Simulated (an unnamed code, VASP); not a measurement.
**SiC (Moissanite) in two plane-wave programs**

One calculation is typed for both programs; each brings its own data sets. How far apart do they land? The cell is taken from a series of runs on this material, whose earlier steps may have relaxed, scaled, displaced or heated it; both programs get it as it stands.

Method: plane waves, with VASP 6.6.1 beside it; r2SCAN, spin-orbit coupling, in the unnamed code.

## Step 1: Set-up

It takes space group P6_3mc (No. 186, hexagonal). Conventional cell: a = 3.081 Å, b = 3.081 Å, c = 15.125 Å, α = 90.00°, β = 90.00°, γ = 120.00°. Nearest to Si lie 4 C at 1.88 to 1.90 Å. Nearest to Si lie 4 C at 1.89 Å. C has 4 Si at 1.88 to 1.89 Å nearest. Nearest to C lie 4 Si at 1.89 Å. C has 4 Si at 1.89 to 1.90 Å nearest. Farther neighbours are not listed.

## Step 2: unnamed code: single point, r2SCAN, spin-orbit coupling

The unnamed code runs on its fully relativistic PAW (standard-fr) files.

With cell and atoms fixed, the geometry can't cause a difference; cores, projectors, grids and the points listed under the comparison can.

File input.yaml:

```yaml
crystal:
  lattice:
    - [3.081, 0.0, 0.0]
    - [-1.5405, 2.6682242691, 0.0]
    - [0.0, 0.0, 15.1248]
  atoms:
    - { symbol: Si, position: [0.0, 0.0, 0.0] }
    - { symbol: Si, position: [0.0, 0.0, 0.5] }
    - { symbol: Si, position: [0.3333333333, 0.6666666667, 0.1664] }
    - { symbol: Si, position: [0.6666666667, 0.3333333333, 0.6664] }
    - { symbol: Si, position: [0.6666666667, 0.3333333333, 0.3329] }
    - { symbol: Si, position: [0.3333333333, 0.6666666667, 0.8329] }
    - { symbol: C, position: [0.3333333333, 0.6666666667, 0.0412] }
    - { symbol: C, position: [0.6666666667, 0.3333333333, 0.5412] }
    - { symbol: C, position: [0.6666666667, 0.3333333333, 0.208] }
    - { symbol: C, position: [0.3333333333, 0.6666666667, 0.708] }
    - { symbol: C, position: [0.0, 0.0, 0.3746] }
    - { symbol: C, position: [0.0, 0.0, 0.8746] }
kpoints:
  mp_grid: { grid: [12, 12, 2] }
  band_path:
    path:
      - [0.0, 0.0, 0.0]
      - [0.5, 0.0, 0.0]
      - [0.33333333, 0.33333333, 0.0]
      - [0.0, 0.0, 0.5]
      - [0.5, 0.0, 0.5]
      - [0.33333333, 0.33333333, 0.5]
      - [0.5, 0.0, 0.2]
    npoints: 1
hamiltonian:
  xc: r2scan
scf:
  occupations: { method: fermi_dirac, width: 0.02 }
  n_extra_bands: 16
magnetization:
  noncollinear: true
  spin_orbit: true
output:
  eigenvalues: true
  write_density: true
  write_potential: true
  elf: true
  volumetric_format: npy
```

Started as:

```sh
$ dft run input.yaml --threads 3 --pin off --max-ram 92160MiB --backend cuda --events-out ev --progress --plain --runs-dir out --devices 1 --max-vram 13GiB
```

Numbers of over 12 decimals in the logs are rounded to 6 here.

What it wrote:

```text
scf.n_extra_bands = 16 over 48 filled bands (N_el = 48.0): the run solves 64 bands
GPUs: using 1 of 1 available (devices: 1).
Engine: dft, x86_64-unknown-linux-gnu
Pseudopotentials: kind: paw_fr
Pseudopotential: Si, paw_fr, valence charge 4, recommended cutoff 500 eV (meta_gga), Si.paw#standard-fr
Pseudopotential: C, paw_fr, valence charge 4, recommended cutoff 500 eV (meta_gga), C.paw#standard-fr
Functional definition: r2SCAN
  parameter k0 = 0.174
  parameter k1 = 0.065
  parameter a1 = 4.9479
  exchange = r2scan_x(k0 = k0, k1 = k1, a1 = a1)
  correlation = r2scan_c
non-collinear run that drives no moment, with spin-orbit: no starting moment large enough to seed its density (crystal.atoms[].spin), no starting occupations that ask for one, no magnetisation constraint and no magnetic field, so the semilocal B_xc is pinned to zero
device memory: the entry about to start is reckoned to put 5.5 GiB on a device that reports 47.2 GiB free (of which the cap on the GPU budget leaves the run 13.0 GiB)
GPU FFT provider: cuFFT
GPU libraries: cuBLAS 13.8.2, cuFFT 12.4.0, cuSOLVER 12.3.4
Crystal: 12 atoms, lattice volume = 124.338 Å³
Basis set: ecut = 500 eV, 3199 PW (Γ), exchange–correlation on 96×96×480 points (64 copies of the dense FFT grid, shifted against one another)
Bands: 64, of which v1, the nominal top of the filled ones, is band 48 counted from 1 (47 counted from 0)
Symmetry: 12 space group operations + 12 with time reversal
Magnetic group: BNS 186.204 (UNI 1434), of the structure as read, at distance tolerance 5.0e-5 Å
k-points: 38 of 288
Projection manifold: j_resolved (fully-relativistic pseudo-atomic orbitals)
Non-local potential: Si, projectors of the file, l = 0: 2, l = 1: 4, l = 2: 4
Non-local potential: C, projectors of the file, l = 0: 2, l = 1: 4, l = 2: 2
PAW form: soft (Blöchl's): semilocal exchange-correlation on the pseudo side does not see the compensation charge
PAW frozen core: Si, regenerated for the run's functional (the file was generated under x = pbe(κ = 0.804, μ = 0.219515), c = pbe(β = 0.066725))
PAW frozen core: C, regenerated for the run's functional (the file was generated under x = pbe(κ = 0.804, μ = 0.219515), c = pbe(β = 0.066725))
PAW one-centre angular grid: Si, 302 points (default); XC on 160 Gauss nodes
PAW one-centre angular grid: C, 302 points (default); XC on 249 of its mesh's 2573 points in the sphere
Initial density: superposition of atomic densities (chi_scale 0.1, normalization cell, long waves kept (reshape's long-wave potential 0.00 eV rms))
Initial wavefunctions: pseudopotential atomic-orbital guess
GPU buffer pool allocated for 69120 grid points (all kernels)
GPU transforms: local potential and band sums: pruned to the plane-wave sphere, on 24×24×120
Functional: x = r2scan, c = r2scan; τ floored in thin density (d = 2e-4 eV/Å³)
SCF iter   1: F=—  HF=-5353.029162 eV  |F-HF|=—  |Δ(HF+E_count)|=         —  Δρ=1.34e-1  dr2=2.73e1  dr2_τ=8.09e-1  dr2_m=0.00e0 (ungated)  ethr=3.10e-3  |M|=0.00e0 ∫|m|=0.00e0 μB  |m|>n=0.0e0 m-floor=0.0e0 τ_xc=0.0e0  β_m=0.30  ⟨swp⟩=7.1  Hψ=14032  notcnv=0  defer=53
preconditioner: auto → none  [insulator: Δε(μ)=3.798 eV  Ē_g=12.731 eV  σ=0.020 eV  W_gap=1.00  n_scr=10 (ndim 8)  ℏωp=23.1 eV  f_vac=0.000  D(μ)=0.00/eV (n_scr^D=0)  ε∞_Penn≈4.3]
SCF iter   2: F=—  HF=-5346.787204 eV  |F-HF|=—  |Δ(HF+E_count)|=    6.24e0  Δρ=5.70e-2  dr2=4.10e0  dr2_τ=9.98e-2  dr2_m=0.00e0 (ungated)  ethr=3.10e-3  |M|=0.00e0 ∫|m|=0.00e0 μB  |m|>n=0.0e0 m-floor=0.0e0 τ_xc=0.0e0  β_m=0.39  ⟨swp⟩=3.3  Hψ=5332  notcnv=0  defer=366
SCF iter   3: F=—  HF=-5346.670152 eV  |F-HF|=—  |Δ(HF+E_count)|=   1.17e-1  Δρ=2.35e-2  dr2=3.63e-1  dr2_τ=3.01e-3  dr2_m=0.00e0 (ungated)  ethr=3.10e-3  |M|=0.00e0 ∫|m|=0.00e0 μB  |m|>n=0.0e0 m-floor=0.0e0 τ_xc=0.0e0  β_m=0.63  ⟨swp⟩=2.4  Hψ=4226  notcnv=0  defer=364
SCF iter   4: F=—  HF=-5346.781861 eV  |F-HF|=—  |Δ(HF+E_count)|=   1.12e-1  Δρ=3.38e-3  dr2=2.15e-2  dr2_τ=4.63e-4  dr2_m=0.00e0 (ungated)  ethr=7.55e-4  |M|=0.00e0 ∫|m|=0.00e0 μB  |m|>n=0.0e0 m-floor=0.0e0 τ_xc=0.0e0  β_m=0.50  ⟨swp⟩=3.1  Hψ=4261  notcnv=0  defer=364
SCF iter   5: F=—  HF=-5346.776614 eV  |F-HF|=—  |Δ(HF+E_count)|=   5.25e-3  Δρ=1.57e-3  dr2=3.32e-3  dr2_τ=8.88e-5  dr2_m=0.00e0 (ungated)  ethr=4.49e-5  |M|=0.00e0 ∫|m|=0.00e0 μB  |m|>n=0.0e0 m-floor=0.0e0 τ_xc=0.0e0  β_m=0.44  ⟨swp⟩=3.3  Hψ=3820  notcnv=0  defer=364
SCF iter   6: F=—  HF=-5346.775801 eV  |F-HF|=—  |Δ(HF+E_count)|=   8.12e-4  Δρ=6.30e-4  dr2=3.41e-4  dr2_τ=3.47e-6  dr2_m=0.00e0 (ungated)  ethr=6.92e-6  |M|=0.00e0 ∫|m|=0.00e0 μB  |m|>n=0.0e0 m-floor=0.0e0 τ_xc=0.0e0  β_m=0.66  ⟨swp⟩=2.4  Hψ=3719  notcnv=0  defer=364
SCF iter   7: F=—  HF=-5346.776050 eV  |F-HF|=—  |Δ(HF+E_count)|=   2.49e-4  Δρ=9.48e-5  dr2=2.09e-5  dr2_τ=2.54e-7  dr2_m=0.00e0 (ungated)  ethr=7.11e-7  |M|=0.00e0 ∫|m|=0.00e0 μB  |m|>n=0.0e0 m-floor=0.0e0 τ_xc=0.0e0  β_m=0.54  ⟨swp⟩=2.1  Hψ=3614  notcnv=0  defer=364
SCF iter   8: F=—  HF=-5346.775985 eV  |F-HF|=—  |Δ(HF+E_count)|=   6.59e-5  Δρ=4.90e-5  dr2=2.30e-6  dr2_τ=2.72e-8  dr2_m=0.00e0 (ungated)  ethr=4.36e-8  |M|=0.00e0 ∫|m|=0.00e0 μB  |m|>n=0.0e0 m-floor=0.0e0 τ_xc=0.0e0  β_m=0.55  ⟨swp⟩=2.3  Hψ=3725  notcnv=0  defer=364
SCF iter   9: F=—  HF=-5346.775985 eV  |F-HF|=—  |Δ(HF+E_count)|=   3.13e-7  Δρ=1.93e-5  dr2=2.90e-7  dr2_τ=5.46e-9  dr2_m=0.00e0 (ungated)  ethr=4.79e-9  |M|=0.00e0 ∫|m|=0.00e0 μB  |m|>n=0.0e0 m-floor=0.0e0 τ_xc=0.0e0  β_m=0.55  ⟨swp⟩=2.2  Hψ=3578  notcnv=0  defer=364
SCF iter  10: F=-5346.775985 eV  HF=-5346.775985 eV  |F-HF|=3.56e-9  |Δ(HF+E_count)|=   1.37e-7  Δρ=5.12e-6  dr2=2.24e-8  dr2_τ=3.20e-10  dr2_m=0.00e0 (ungated)  ethr=2.08e-10  |M|=0.00e0 ∫|m|=0.00e0 μB  |m|>n=0.0e0 m-floor=0.0e0 τ_xc=0.0e0  ⟨swp⟩=14.5  Hψ=11670  notcnv=0
SCF 1 converged in 10 iterations: F = -5346.775985 eV  dr2 = 2.24e-8
  greatest PAW one-centre occupation: 0.659 electrons in one spin orbital (limit 2), on the C atom at site 6 (counted from 0), in its partial waves of l = 0
device memory: the entry about to start is reckoned to put 2.5 GiB on a device that reports 49.7 GiB free (of which the cap on the GPU budget leaves the run 13.0 GiB)
NSCF: frozen V_eff on 7 k-points
SCF converged after 10 iterations
Magnetization: |M| = 0.0000 μB,  M = (+0.0000, +0.0000, +0.0000) μB
Absolute magnetization: 0.0000 μB (∫|m|)
  site 0: m = (+0.0000, +0.0000, +0.0000) μB, |m| = 0.0000 μB  (R = 0.78 Å)
  site 1: m = (+0.0000, +0.0000, +0.0000) μB, |m| = 0.0000 μB  (R = 0.78 Å)
  site 2: m = (+0.0000, +0.0000, +0.0000) μB, |m| = 0.0000 μB  (R = 0.78 Å)
  site 3: m = (+0.0000, +0.0000, +0.0000) μB, |m| = 0.0000 μB  (R = 0.78 Å)
  site 4: m = (+0.0000, +0.0000, +0.0000) μB, |m| = 0.0000 μB  (R = 0.78 Å)
  site 5: m = (+0.0000, +0.0000, +0.0000) μB, |m| = 0.0000 μB  (R = 0.78 Å)
  site 6: m = (+0.0000, +0.0000, +0.0000) μB, |m| = 0.0000 μB  (R = 0.78 Å)
  site 7: m = (+0.0000, +0.0000, +0.0000) μB, |m| = 0.0000 μB  (R = 0.78 Å)
  site 8: m = (+0.0000, +0.0000, +0.0000) μB, |m| = 0.0000 μB  (R = 0.78 Å)
  site 9: m = (+0.0000, +0.0000, +0.0000) μB, |m| = 0.0000 μB  (R = 0.78 Å)
  site 10: m = (+0.0000, +0.0000, +0.0000) μB, |m| = 0.0000 μB  (R = 0.78 Å)
  site 11: m = (+0.0000, +0.0000, +0.0000) μB, |m| = 0.0000 μB  (R = 0.78 Å)
Free energy (F): -5346.775985 eV
Harris-Foulkes:  -5346.775985 eV  (|F-HF|=3.56e-9)
Internal energy: -5346.775985 eV  (E = F + TS)
E sigma→0 (E₀):  -5346.775985 eV
Fermi energy:    10.579131 eV
--- Per-component energies (eV) ---
  E_band       = 152.082363
  E_kinetic    = 815.379857
  E_local      = -623.904502  (includes V_loc(G=0)·N_el)
  E_nonlocal   = 301.979863
  E_hartree    = 195.743167
  E_xc         = -607.881644
  E_vxc        = -711.490452  (∫ρ·V_xc dr)
  E_paw        = -3720.469291  (= ΣΔE_a)
  E_vpaw       = -54.772889  (= ΣTr[D̂ρ^β])
  E_aug_tail   = 0.000049  (compensation charges beyond the density's cutoff)
  E_vtau       = 33.405246  (kinetic-family band-sum trace: ∫τ·v_τ [+ j·A + Jᵃ·Aᵃ] dr)
  E_ewald      = -1707.016885
  E_core_change = -0.606599  (= ΣΔE_core)
  E_smearing   = -0.000000  (= −TS)
  E_closure    = 0.000000  (closes the sum)
  Σ components = -5346.775985   (vs F -5346.775985, Δ=0.00e0)
--- Band table (eV; the first three rows and the last of 38) ---
  k-point 0: bands = [... 44 lower, 9.3895, 9.3895, 9.3972, 9.3972, 15.1110, 15.1110, 15.2893, 15.2893, ... 12 higher]
  k-point 1: bands = [... 44 lower, 9.2985, 9.2985, 9.2985, 9.2985, 15.1805, 15.1805, 15.1805, 15.1805, ... 12 higher]
  k-point 2: bands = [... 44 lower, 9.2764, 9.2793, 9.3412, 9.3412, 15.4175, 15.4181, 15.6221, 15.6229, ... 12 higher]
  k-point 37: bands = [... 44 lower, 7.0435, 7.0435, 7.0443, 7.0443, 13.5018, 13.5018, 13.5044, 13.5044, ... 12 higher]
```

Run time: 13 s. Hardware: 1 × NVIDIA H100 80GB HBM3 (shared by up to 6 runs) with 3 threads of AMD EPYC 7R13 (Zen 3), shared host; peak memory 1.4 GiB.

(Continued in part 2 of 2.)

[Lines on the potential files, build, host, timing and source positions are cut from VASP's logs without a mark.]

[Logs are printed without paths, hosts, clocks, repeated set-up lines and the standing remarks that a program may print on its own settings, such as how far it seeks lower states.]

[Hosts, paths, dates, database ids (printed as entryN), source tags and the programs' standing remarks are cut or masked in the printed files.]

[VASP runs that did not converge can be left out without a line of their own.]
